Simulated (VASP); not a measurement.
# LuSe (Fm-3m) in VASP: notebook

One crystal, LuSe, is run at these levels: PBE; tasks: single point.

Everything below comes from runs of VASP 6.6.1. Logs are shortened: lines on timing, memory, paths and dates and some standing lists are left out, and cuts for length are marked.

## (1) Starting point

It takes space group Fm-3m (No. 225, cubic). The conventional cell has a = 5.576 Å, b = 5.576 Å, c = 5.576 Å, α = 90.00°, β = 90.00°, γ = 90.00°. Lu (site symmetry m-3m) has 6 Se at 2.79 Å as nearest neighbours. Around Se (site symmetry m-3m) lie 6 Lu at 2.79 Å.

## (2) Single point, PBE

INCAR reads:

```
SYSTEM = LuSe
PREC = Accurate ; ENCUT = 520
EDIFF = 1E-7 ; ISMEAR = 0
SIGMA = 0.1 ; LREAL = .FALSE.
LASPH = .TRUE. ; NELM = 100
ALGO = Normal ; ISIF = 2
LWAVE = .FALSE. ; LCHARG = .FALSE.
GGA = PE
```

KPOINTS reads:

```
Automatic mesh
0
G
  8 8 8
  0 0 0
```

POSCAR reads:

```
LuSe
3.9428
    0.000000000000      0.707111697271      0.707111697271
    0.707111697271      0.000000000000      0.707111697271
    0.707111697271      0.707111697271      0.000000000000
Lu Se
1 1
Direct
    0.0000000000      0.0000000000      0.0000000000
    0.5000000000      0.5000000000      0.5000000000
```

Potentials or basis: VASP PAW PBE potentials, release 64 (Lu, Se).

On the command line:

```bash
> cat potpaw_PBE.64/Lu/POTCAR potpaw_PBE.64/Se/POTCAR > POTCAR
> mpirun -np 1 vasp_std > vasp.out
```

OUTCAR:

```text
SYSTEM = LuSe
   PREC = Accurate
   ENCUT = 520
   EDIFF = 1E-7
   ISMEAR = 0
   LREAL = .FALSE.
   LASPH = .TRUE.
   NELM = 100
   ISIF = 2
   GGA = PE

 ion  position               nearest neighbor table
   1  0.000  0.000  0.000-   2 2.79   2 2.79   2 2.79   2 2.79   2 2.79   2 2.79
   2  0.500  0.500  0.500-   1 2.79   1 2.79   1 2.79   1 2.79   1 2.79   1 2.79

  LATTYP: Found a face centered cubic cell.
 ALAT       =     5.5760000000

  Lattice vectors:

 A1 = (   0.0000000000,   2.7880000000,   2.7880000000)
 A2 = (   2.7880000000,   0.0000000000,   2.7880000000)
 A3 = (   2.7880000000,   2.7880000000,   0.0000000000)

Analysis of symmetry for initial positions (statically):
=====================================================================
 Subroutine PRICEL returns:
 Original cell was already a primitive cell.

 Routine SETGRP: Setting up the symmetry group for a
 face centered cubic supercell.

 Subroutine GETGRP returns: Found 48 space group operations
 (whereof 48 operations were pure point group operations)
 out of a pool of 48 trial point group operations.

The static configuration has the point symmetry O_h .

Analysis of symmetry for dynamics (positions and initial velocities):
=====================================================================
 Subroutine PRICEL returns:
 Original cell was already a primitive cell.

 Routine SETGRP: Setting up the symmetry group for a
 face centered cubic supercell.

 Subroutine GETGRP returns: Found 48 space group operations
 (whereof 48 operations were pure point group operations)
 out of a pool of 48 trial point group operations.

The dynamic configuration has the point symmetry O_h .

 Subroutine INISYM returns: Found 48 space group operations
 (whereof 48 operations are pure point group operations),
 and found     1 'primitive' translations

----------------------------------------------------------------------------------------

                                     Primitive cell

  volume of cell :      43.3419

  direct lattice vectors                    reciprocal lattice vectors
     0.000000000  2.788000000  2.788000000    -0.179340029  0.179340029  0.179340029
     2.788000000  0.000000000  2.788000000     0.179340029 -0.179340029  0.179340029
     2.788000000  2.788000000  0.000000000     0.179340029  0.179340029 -0.179340029

  length of vectors
     3.942827412  3.942827412  3.942827412     0.310626042  0.310626042  0.310626042

  position of ions in fractional coordinates (direct lattice)
     0.000000000  0.000000000  0.000000000
     0.500000000  0.500000000  0.500000000

  ion indices of the primitive-cell ions
   primitive index   ion index
                 1           1
                 2           2

----------------------------------------------------------------------------------------

 KPOINTS: Automatic mesh

Automatic generation of k-mesh.
 Grid dimensions read from file:
 generate k-points for:    8    8    8

 Generating k-lattice:

  Cartesian coordinates                     Fractional coordinates (reciprocal lattice)
    -0.022417504  0.022417504  0.022417504     0.125000000  0.000000000  0.000000000
     0.022417504 -0.022417504  0.022417504     0.000000000  0.125000000  0.000000000
     0.022417504  0.022417504 -0.022417504     0.000000000  0.000000000  0.125000000

  Length of vectors
     0.038828255  0.038828255  0.038828255

  Shift w.r.t. Gamma in fractional coordinates (k-lattice)
     0.000000000  0.000000000  0.000000000

 Subroutine IBZKPT returns following result:
 ===========================================

 Found     29 irreducible k-points:

 Following reciprocal coordinates:
            Coordinates               Weight
  0.000000  0.000000  0.000000      1.000000
  0.125000  0.000000  0.000000      8.000000
  0.250000  0.000000  0.000000      8.000000
  0.375000  0.000000  0.000000      8.000000
  0.500000  0.000000  0.000000      4.000000
  0.125000  0.125000  0.000000      6.000000
[... 16 lines left out ...]
  0.500000  0.250000  0.125000     48.000000
 -0.375000  0.250000  0.125000     24.000000
 [... further k-points ...]
   k-points           NKPTS =     29   k-points in BZ     NKDIM =     29   number of bands    NBANDS=     19
   number of dos      NEDOS =    301   number of ions     NIONS =      2
   total plane-waves  NPLWV =  27000
   dimension x,y,z NGX =    30 NGY =   30 NGZ =   30
   dimension x,y,z NGXF=    60 NGYF=   60 NGZF=   60
   ions per type =               1   1
   NGX,Y,Z   is equivalent  to a cutoff of  12.65, 12.65, 12.65 a.u.
   NGXF,Y,Z  is equivalent  to a cutoff of  25.30, 25.30, 25.30 a.u.
 SYSTEM =  LuSe
   PREC   = accura    normal or accurate (medium, high low for compatibility)
   ISTART =      0    job   : 0-new  1-cont  2-samecut
   ICHARG =      2    charge: 1-file 2-atom 10-const
   ISPIN  =      1    spin polarized calculation?
   LNONCOLLINEAR =      F non collinear calculations
   LSORBIT =      F    spin-orbit coupling
   LASPH  =      T    aspherical Exc in radial PAW
   ENCUT  =  520.0 eV  38.22 Ry    6.18 a.u.   7.33  7.33  7.33*2*pi/ulx,y,z
   NELM   =    100;   NELMIN=  2; NELMDL= -5     # of ELM steps
   EDIFF  = 0.1E-06   stopping-criterion for ELM
   LREAL  =      F    real-space projection
   EDIFFG = 0.1E-05   stopping-criterion for IOM
   NSW    =      0    number of steps for IOM
   IBRION =     -1    ionic relax: 0-MD 1-quasi-New 2-CG
   NFREE  =      0    steps in history (QN), initial steepest desc. (CG)
   ISIF   =      2    stress and relaxation
   ISYM   =      2    0-nonsym 1-usesym 2-fastsym
   POTIM  = 0.5000    time-step for ionic-motion
   TEBEG  =    0.0;   TEEND  =   0.0 temperature during run
   PSTRESS=    0.0 pullay stress
   NELECT =      31.0000    total number of electrons
   NUPDOWN=      -1.0000    fix difference up-down
   EMIN   =  10.00;   EMAX   =-10.00  energy-range for DOS
   EFERMI =   0.00;   METHOD = LEGACY
   ISMEAR =     0;   SIGMA  =   0.10  broadening in eV -4-tet -1-fermi 0-gaus
   EFERMI_NEDOS =   21; number of points for ismear=-14 and -15
   IALGO  =     38    algorithm
   IMIX   =      4    mixing-type and parameters
     AMIX     =   0.40;   BMIX     =  1.00
     AMIX_MAG =   1.60;   BMIX_MAG =  1.00
  volume/ion in A,a.u.               =      21.67       146.24
[... 16 lines left out ...]

 number of electron      30.9999993 magnetization

 Free energy of the ion-electron system (eV)
  ---------------------------------------------------
  ext. energy  EPLUGINS =         0.00000000
  ---------------------------------------------------
  free energy    TOTEN  =       -11.04301813 eV

  energy without entropy =      -11.03622595  energy(sigma->0) =      -11.03962204

 E-fermi :   5.9018     XC(G=0): -11.1105

 val. band max:        5.8675794815   @ k =   0.3750   0.1250   0.0000
 cond. band min:       6.0169562717   @ k =   0.1250   0.0000   0.0000
 fundamental gap:      0.1493767902
 Fermi energy:         5.9017773623

 k-point     1 :       0.0000    0.0000    0.0000
  band No.  band energies     occupation
      1     -51.4674      2.00000
      2     -22.1382      2.00000
      3     -22.1382      2.00000
      4     -22.1382      2.00000
      5      -9.9745      2.00000
      6      -0.3549      2.00000
[... 11 lines left out ...]
     18       5.6943      1.99666
     19       6.2258      0.00000

 k-point     2 :       0.1250    0.0000    0.0000
  band No.  band energies     occupation
      1     -51.4667      2.00000
      2     -22.1673      2.00000
      3     -22.1404      2.00000
      4     -22.1404      2.00000
      5      -9.8123      2.00000
      6      -0.3880      2.00000
[... 11 lines left out ...]
     18       6.0170      0.10334
     19       7.4115      0.00000

 k-point     3 :       0.2500    0.0000    0.0000
  band No.  band energies     occupation
      1     -51.4649      2.00000
      2     -22.2362      2.00000
      3     -22.1455      2.00000
      4     -22.1455      2.00000
      5      -9.3902      2.00000
      6      -0.6063      2.00000
[... 11 lines left out ...]
     18       6.7977      0.00000
     19       9.0866      0.00000

 k-point     4 :       0.3750    0.0000    0.0000
  band No.  band energies     occupation
      1     -51.4631      2.00000
      2     -22.3034      2.00000
      3     -22.1506      2.00000
      4     -22.1506      2.00000
      5      -8.9080      2.00000
      6      -1.4212      2.00000
[... 11 lines left out ...]
     18       7.8923      0.00000
     19       9.5860      0.00000

 k-point     5 :       0.5000    0.0000    0.0000
  band No.  band energies     occupation
      1     -51.4624      2.00000
      2     -22.3308      2.00000
      3     -22.1527      2.00000
      4     -22.1527      2.00000
      5      -8.6827      2.00000
      6      -1.8638      2.00000
[... 11 lines left out ...]
     18       8.6313      0.00000
     19       8.6313      0.00000

 k-point     6 :       0.1250    0.1250    0.0000
  band No.  band energies     occupation
      1     -51.4664      2.00000
      2     -22.1645      2.00000
      3     -22.1470      2.00000
      4     -22.1470      2.00000
      5      -9.7696      2.00000
      6      -0.3874      2.00000
[... 11 lines left out ...]
     18       6.5966      0.00000
     19       6.6332      0.00000

 k-point     7 :       0.2500    0.1250    0.0000
  band No.  band energies     occupation
      1     -51.4650      2.00000
      2     -22.2147      2.00000
      3     -22.1553      2.00000
      4     -22.1509      2.00000
      5      -9.4657      2.00000
      6      -0.5101      2.00000
[... 11 lines left out ...]
     18       7.1074      0.00000
     19       7.9584      0.00000

 k-point     8 :       0.3750    0.1250    0.0000
  band No.  band energies     occupation
      1     -51.4632      2.00000
      2     -22.2784      2.00000
      3     -22.1605      2.00000
      4     -22.1586      2.00000
      5      -9.0414      2.00000
      6      -1.0442      2.00000
[... 256 lines left out ...]
 k-point    20 :      -0.3750    0.3750    0.0000
  band No.  band energies     occupation
      1     -51.4608      2.00000
      2     -22.2618      2.00000
      3     -22.2417      2.00000
      4     -22.1820      2.00000
      5      -8.8881      2.00000
      6      -0.4767      2.00000
[... 11 lines left out ...]
     18       8.9821      0.00000
     19       9.0616      0.00000

 k-point    21 :       0.5000    0.5000    0.0000
  band No.  band energies     occupation
      1     -51.4607      2.00000
      2     -22.2873      2.00000
      3     -22.1984      2.00000
      4     -22.1984      2.00000
      5      -9.0747      2.00000
      6      -0.3310      2.00000
[... 11 lines left out ...]
     18       7.8867      0.00000
     19       9.6945      0.00000

 k-point    22 :       0.3750    0.2500    0.1250
  band No.  band energies     occupation
      1     -51.4636      2.00000
      2     -22.2471      2.00000
      3     -22.1791      2.00000
      4     -22.1546      2.00000
      5      -9.1923      2.00000
      6      -0.7298      2.00000
[... 11 lines left out ...]
     18       8.0547      0.00000
     19       8.1187      0.00000

 k-point    23 :       0.5000    0.2500    0.1250
  band No.  band energies     occupation
      1     -51.4621      2.00000
      2     -22.2820      2.00000
      3     -22.1947      2.00000
      4     -22.1632      2.00000
      5      -8.9013      2.00000
      6      -1.0572      2.00000
[... 11 lines left out ...]
     18       8.5505      0.00000
     19       8.9739      0.00000

 k-point    24 :      -0.3750    0.2500    0.1250
  band No.  band energies     occupation
      1     -51.4615      2.00000
      2     -22.2973      2.00000
      3     -22.1981      2.00000
      4     -22.1689      2.00000
      5      -8.7745      2.00000
      6      -1.2065      2.00000
[... 11 lines left out ...]
     18       8.9555      0.00000
     19       9.7159      0.00000

 [... further k-points ...]

------------------------ aborting loop because EDIFF is reached ----------------------------------------

  FORCE on cell =-STRESS in cart. coord.  units (eV):
  Direction    XX          YY          ZZ          XY          YZ          ZX
  --------------------------------------------------------------------------------------
  -------------------------------------------------------------------------------------
  Total        0.9504707      0.9504707      0.9504707     -0.0000000     -0.0000000      0.0000000
  in kB       35.1350848     35.1350848     35.1350848     -0.0000000     -0.0000000      0.0000000
  external PRESSURE =      35.1350848 kB  Pullay stress =       0.0000000 kB

 VOLUME and BASIS-vectors are now :
 -----------------------------------------------------------------------------
  energy-cutoff  :      520.00
  volume of cell :       43.34
      direct lattice vectors                 reciprocal lattice vectors
     0.000000000  2.788000000  2.788000000    -0.179340029  0.179340029  0.179340029
     2.788000000  0.000000000  2.788000000     0.179340029 -0.179340029  0.179340029
     2.788000000  2.788000000  0.000000000     0.179340029  0.179340029 -0.179340029

 POSITION                                       TOTAL-FORCE (eV/Angst)
 -----------------------------------------------------------------------------------
      0.00000      0.00000      0.00000         0.000000     -0.000000      0.000000
      2.78800      2.78800      2.78800        -0.000000      0.000000     -0.000000
 -----------------------------------------------------------------------------------
    total drift:                               -0.000000      0.000000      0.000000

  FREE ENERGIE OF THE ION-ELECTRON SYSTEM (eV)
  ---------------------------------------------------
  free  energy   TOTEN  =       -11.0430181278 eV

  energy  without entropy=      -11.0362259487  energy(sigma->0) =      -11.03962204
```

Wall time 16 s (1 thread of AMD EPYC 9R45 (Zen 5), shared host); peak memory 0.16 GiB.

What came out:

```
Free energy            : -11.0430 eV
Pressure               : 3.5 GPa
Band gap on the k mesh : none (metal or under the smearing width)
```

The run has no spin-orbit coupling, so splittings on Lu are missing.

## (3) Single point, PBE

run.py reads:

```python
from ase.calculators.vasp import Vasp
from ase.dft.bandgap import bandgap
from ase.io import read

atoms = read('LuSe.cif', primitive_cell=True, subtrans_included=False)
calc = Vasp(
    directory='calc',
    xc='pbe',
    pp='PBE',
    setups={'base': 'minimal'},
    prec='Accurate',
    encut=520,
    ediff=1e-06,
    ismear=0,
    sigma=0.1,
    lreal=False,
    lasph=True,
    nelm=100,
    algo='Normal',
    isif=2,
    lwave=False,
    lcharg=False,
    kpts=[8, 8, 8],
    gamma=True,
)
atoms.calc = calc

print('energy (eV):', atoms.get_potential_energy())
print('free energy (eV):', atoms.get_potential_energy(force_consistent=True))
print('forces (eV/A):')
print(atoms.get_forces())
print('stress (eV/A^3, Voigt):', atoms.get_stress())
print('Fermi level (eV):', calc.get_fermi_level())
gap, top, bottom = bandgap(calc)
print('band gap (eV):', gap, 'from (spin, k, band)', top, 'to', bottom)
```

LuSe.cif reads:

```cif
data_LuSe
_cell_length_a 5.57600000
_cell_length_b 5.57600000
_cell_length_c 5.57600000
_cell_angle_alpha 90.00000000
_cell_angle_beta 90.00000000
_cell_angle_gamma 90.00000000
_space_group_name_H-M_alt 'Fm-3m'
_space_group_name_Hall '-F 4 2 3'
_space_group_IT_number 225
loop_
_space_group_symop_operation_xyz
'x,y,z'
'-x,-y,-z'
'-y,x,z'
'y,-x,-z'
'-x,-y,z'
'x,y,-z'
'y,-x,z'
'-y,x,-z'
'x,-y,-z'
'-x,y,z'
'-y,-x,-z'
'y,x,z'
'-x,y,-z'
'x,-y,z'
'y,x,-z'
'-y,-x,z'
'z,x,y'
'-z,-x,-y'
'z,-y,x'
'-z,y,-x'
'z,-x,-y'
'-z,x,y'
'z,y,-x'
'-z,-y,x'
'-z,x,-y'
'z,-x,y'
'-z,-y,-x'
'z,y,x'
'-z,-x,y'
'z,x,-y'
'-z,y,x'
'z,-y,-x'
'y,z,x'
'-y,-z,-x'
'x,z,-y'
'-x,-z,y'
'-y,z,-x'
'y,-z,x'
'-x,z,y'
'x,-z,-y'
'-y,-z,x'
'y,z,-x'
'-x,-z,-y'
'x,z,y'
'y,-z,-x'
'-y,z,x'
'x,-z,y'
'-x,z,-y'
'x,y+1/2,z+1/2'
'-x,-y+1/2,-z+1/2'
'-y,x+1/2,z+1/2'
[... 62 lines left out ...]
'-z+1/2,-x,-y+1/2'
'z+1/2,-y,x+1/2'
'-z+1/2,y,-x+1/2'
'z+1/2,-x,-y+1/2'
'-z+1/2,x,y+1/2'
'z+1/2,y,-x+1/2'
'-z+1/2,-y,x+1/2'
'-z+1/2,x,-y+1/2'
'z+1/2,-x,y+1/2'
'-z+1/2,-y,-x+1/2'
'z+1/2,y,x+1/2'
'-z+1/2,-x,y+1/2'
'z+1/2,x,-y+1/2'
'-z+1/2,y,x+1/2'
'z+1/2,-y,-x+1/2'
'y+1/2,z,x+1/2'
'-y+1/2,-z,-x+1/2'
'x+1/2,z,-y+1/2'
'-x+1/2,-z,y+1/2'
'-y+1/2,z,-x+1/2'
'y+1/2,-z,x+1/2'
'-x+1/2,z,y+1/2'
'x+1/2,-z,-y+1/2'
'-y+1/2,-z,x+1/2'
'y+1/2,z,-x+1/2'
'-x+1/2,-z,-y+1/2'
'x+1/2,z,y+1/2'
'y+1/2,-z,-x+1/2'
'-y+1/2,z,x+1/2'
'x+1/2,-z,y+1/2'
'-x+1/2,z,-y+1/2'
'x+1/2,y+1/2,z'
'-x+1/2,-y+1/2,-z'
'-y+1/2,x+1/2,z'
'y+1/2,-x+1/2,-z'
'-x+1/2,-y+1/2,z'
'x+1/2,y+1/2,-z'
'y+1/2,-x+1/2,z'
'-y+1/2,x+1/2,-z'
'x+1/2,-y+1/2,-z'
'-x+1/2,y+1/2,z'
'-y+1/2,-x+1/2,-z'
'y+1/2,x+1/2,z'
'-x+1/2,y+1/2,-z'
'x+1/2,-y+1/2,z'
'y+1/2,x+1/2,-z'
'-y+1/2,-x+1/2,z'
'z+1/2,x+1/2,y'
'-z+1/2,-x+1/2,-y'
'z+1/2,-y+1/2,x'
'-z+1/2,y+1/2,-x'
'z+1/2,-x+1/2,-y'
'-z+1/2,x+1/2,y'
'z+1/2,y+1/2,-x'
'-z+1/2,-y+1/2,x'
'-z+1/2,x+1/2,-y'
'z+1/2,-x+1/2,y'
'-z+1/2,-y+1/2,-x'
'z+1/2,y+1/2,x'
'-z+1/2,-x+1/2,y'
'z+1/2,x+1/2,-y'
'-z+1/2,y+1/2,x'
'z+1/2,-y+1/2,-x'
'y+1/2,z+1/2,x'
'-y+1/2,-z+1/2,-x'
'x+1/2,z+1/2,-y'
'-x+1/2,-z+1/2,y'
'-y+1/2,z+1/2,-x'
'y+1/2,-z+1/2,x'
'-x+1/2,z+1/2,y'
'x+1/2,-z+1/2,-y'
'-y+1/2,-z+1/2,x'
'y+1/2,z+1/2,-x'
'-x+1/2,-z+1/2,-y'
'x+1/2,z+1/2,y'
'y+1/2,-z+1/2,-x'
'-y+1/2,z+1/2,x'
'x+1/2,-z+1/2,y'
'-x+1/2,z+1/2,-y'
loop_
_atom_site_label
_atom_site_type_symbol
_atom_site_symmetry_multiplicity
_atom_site_Wyckoff_symbol
_atom_site_fract_x
_atom_site_fract_y
_atom_site_fract_z
_atom_site_occupancy
Lu1 Lu 4 a 0.0000000000 0.0000000000 0.0000000000 1
Se1 Se 4 b 0.5000000000 0.0000000000 0.0000000000 1
```

Potentials or basis: VASP PAW PBE potentials, release 64 (Lu, Se).

On the command line:

```bash
> python run.py
```

It took 17 s on 1 thread of AMD EPYC 9R45 (Zen 5), shared host; peak memory 0.16 GiB.

The run converged. Its results:

```yaml
Free_energy: -11.0430 eV
Pressure: 3.5 GPa
Band_gap_on_the_k_mesh: none (metal or under the smearing width)
```

Levels at points of the mesh, in eV from the Fermi level:
```
           k point  band 14  band 15  band 16  band 17  band 18  band 19
(0.00, 0.00, 0.00)    -2.96    -2.96    -0.21    -0.21    -0.21     0.32
(0.50, 0.00, 0.00)    -5.18    -5.18     1.62     2.62     2.73     2.73
(0.50, 0.50, 0.00)    -4.07    -4.07    -2.38     1.17     1.98     3.79
```

The run has no spin-orbit coupling, so splittings on Lu are missing.

## (4) For comparison

An earlier run on the cell as given: functional PBE; potentials or basis VASP PAW PBE potentials, release 64 (Lu, Se); cutoff 520 eV; k mesh 8 × 8 × 8; occupations fermi-dirac, width 0.05 eV; no spin polarisation.

- Pressure: 3.5 GPa
- Band gap on the k mesh: none (metal or under the smearing width)
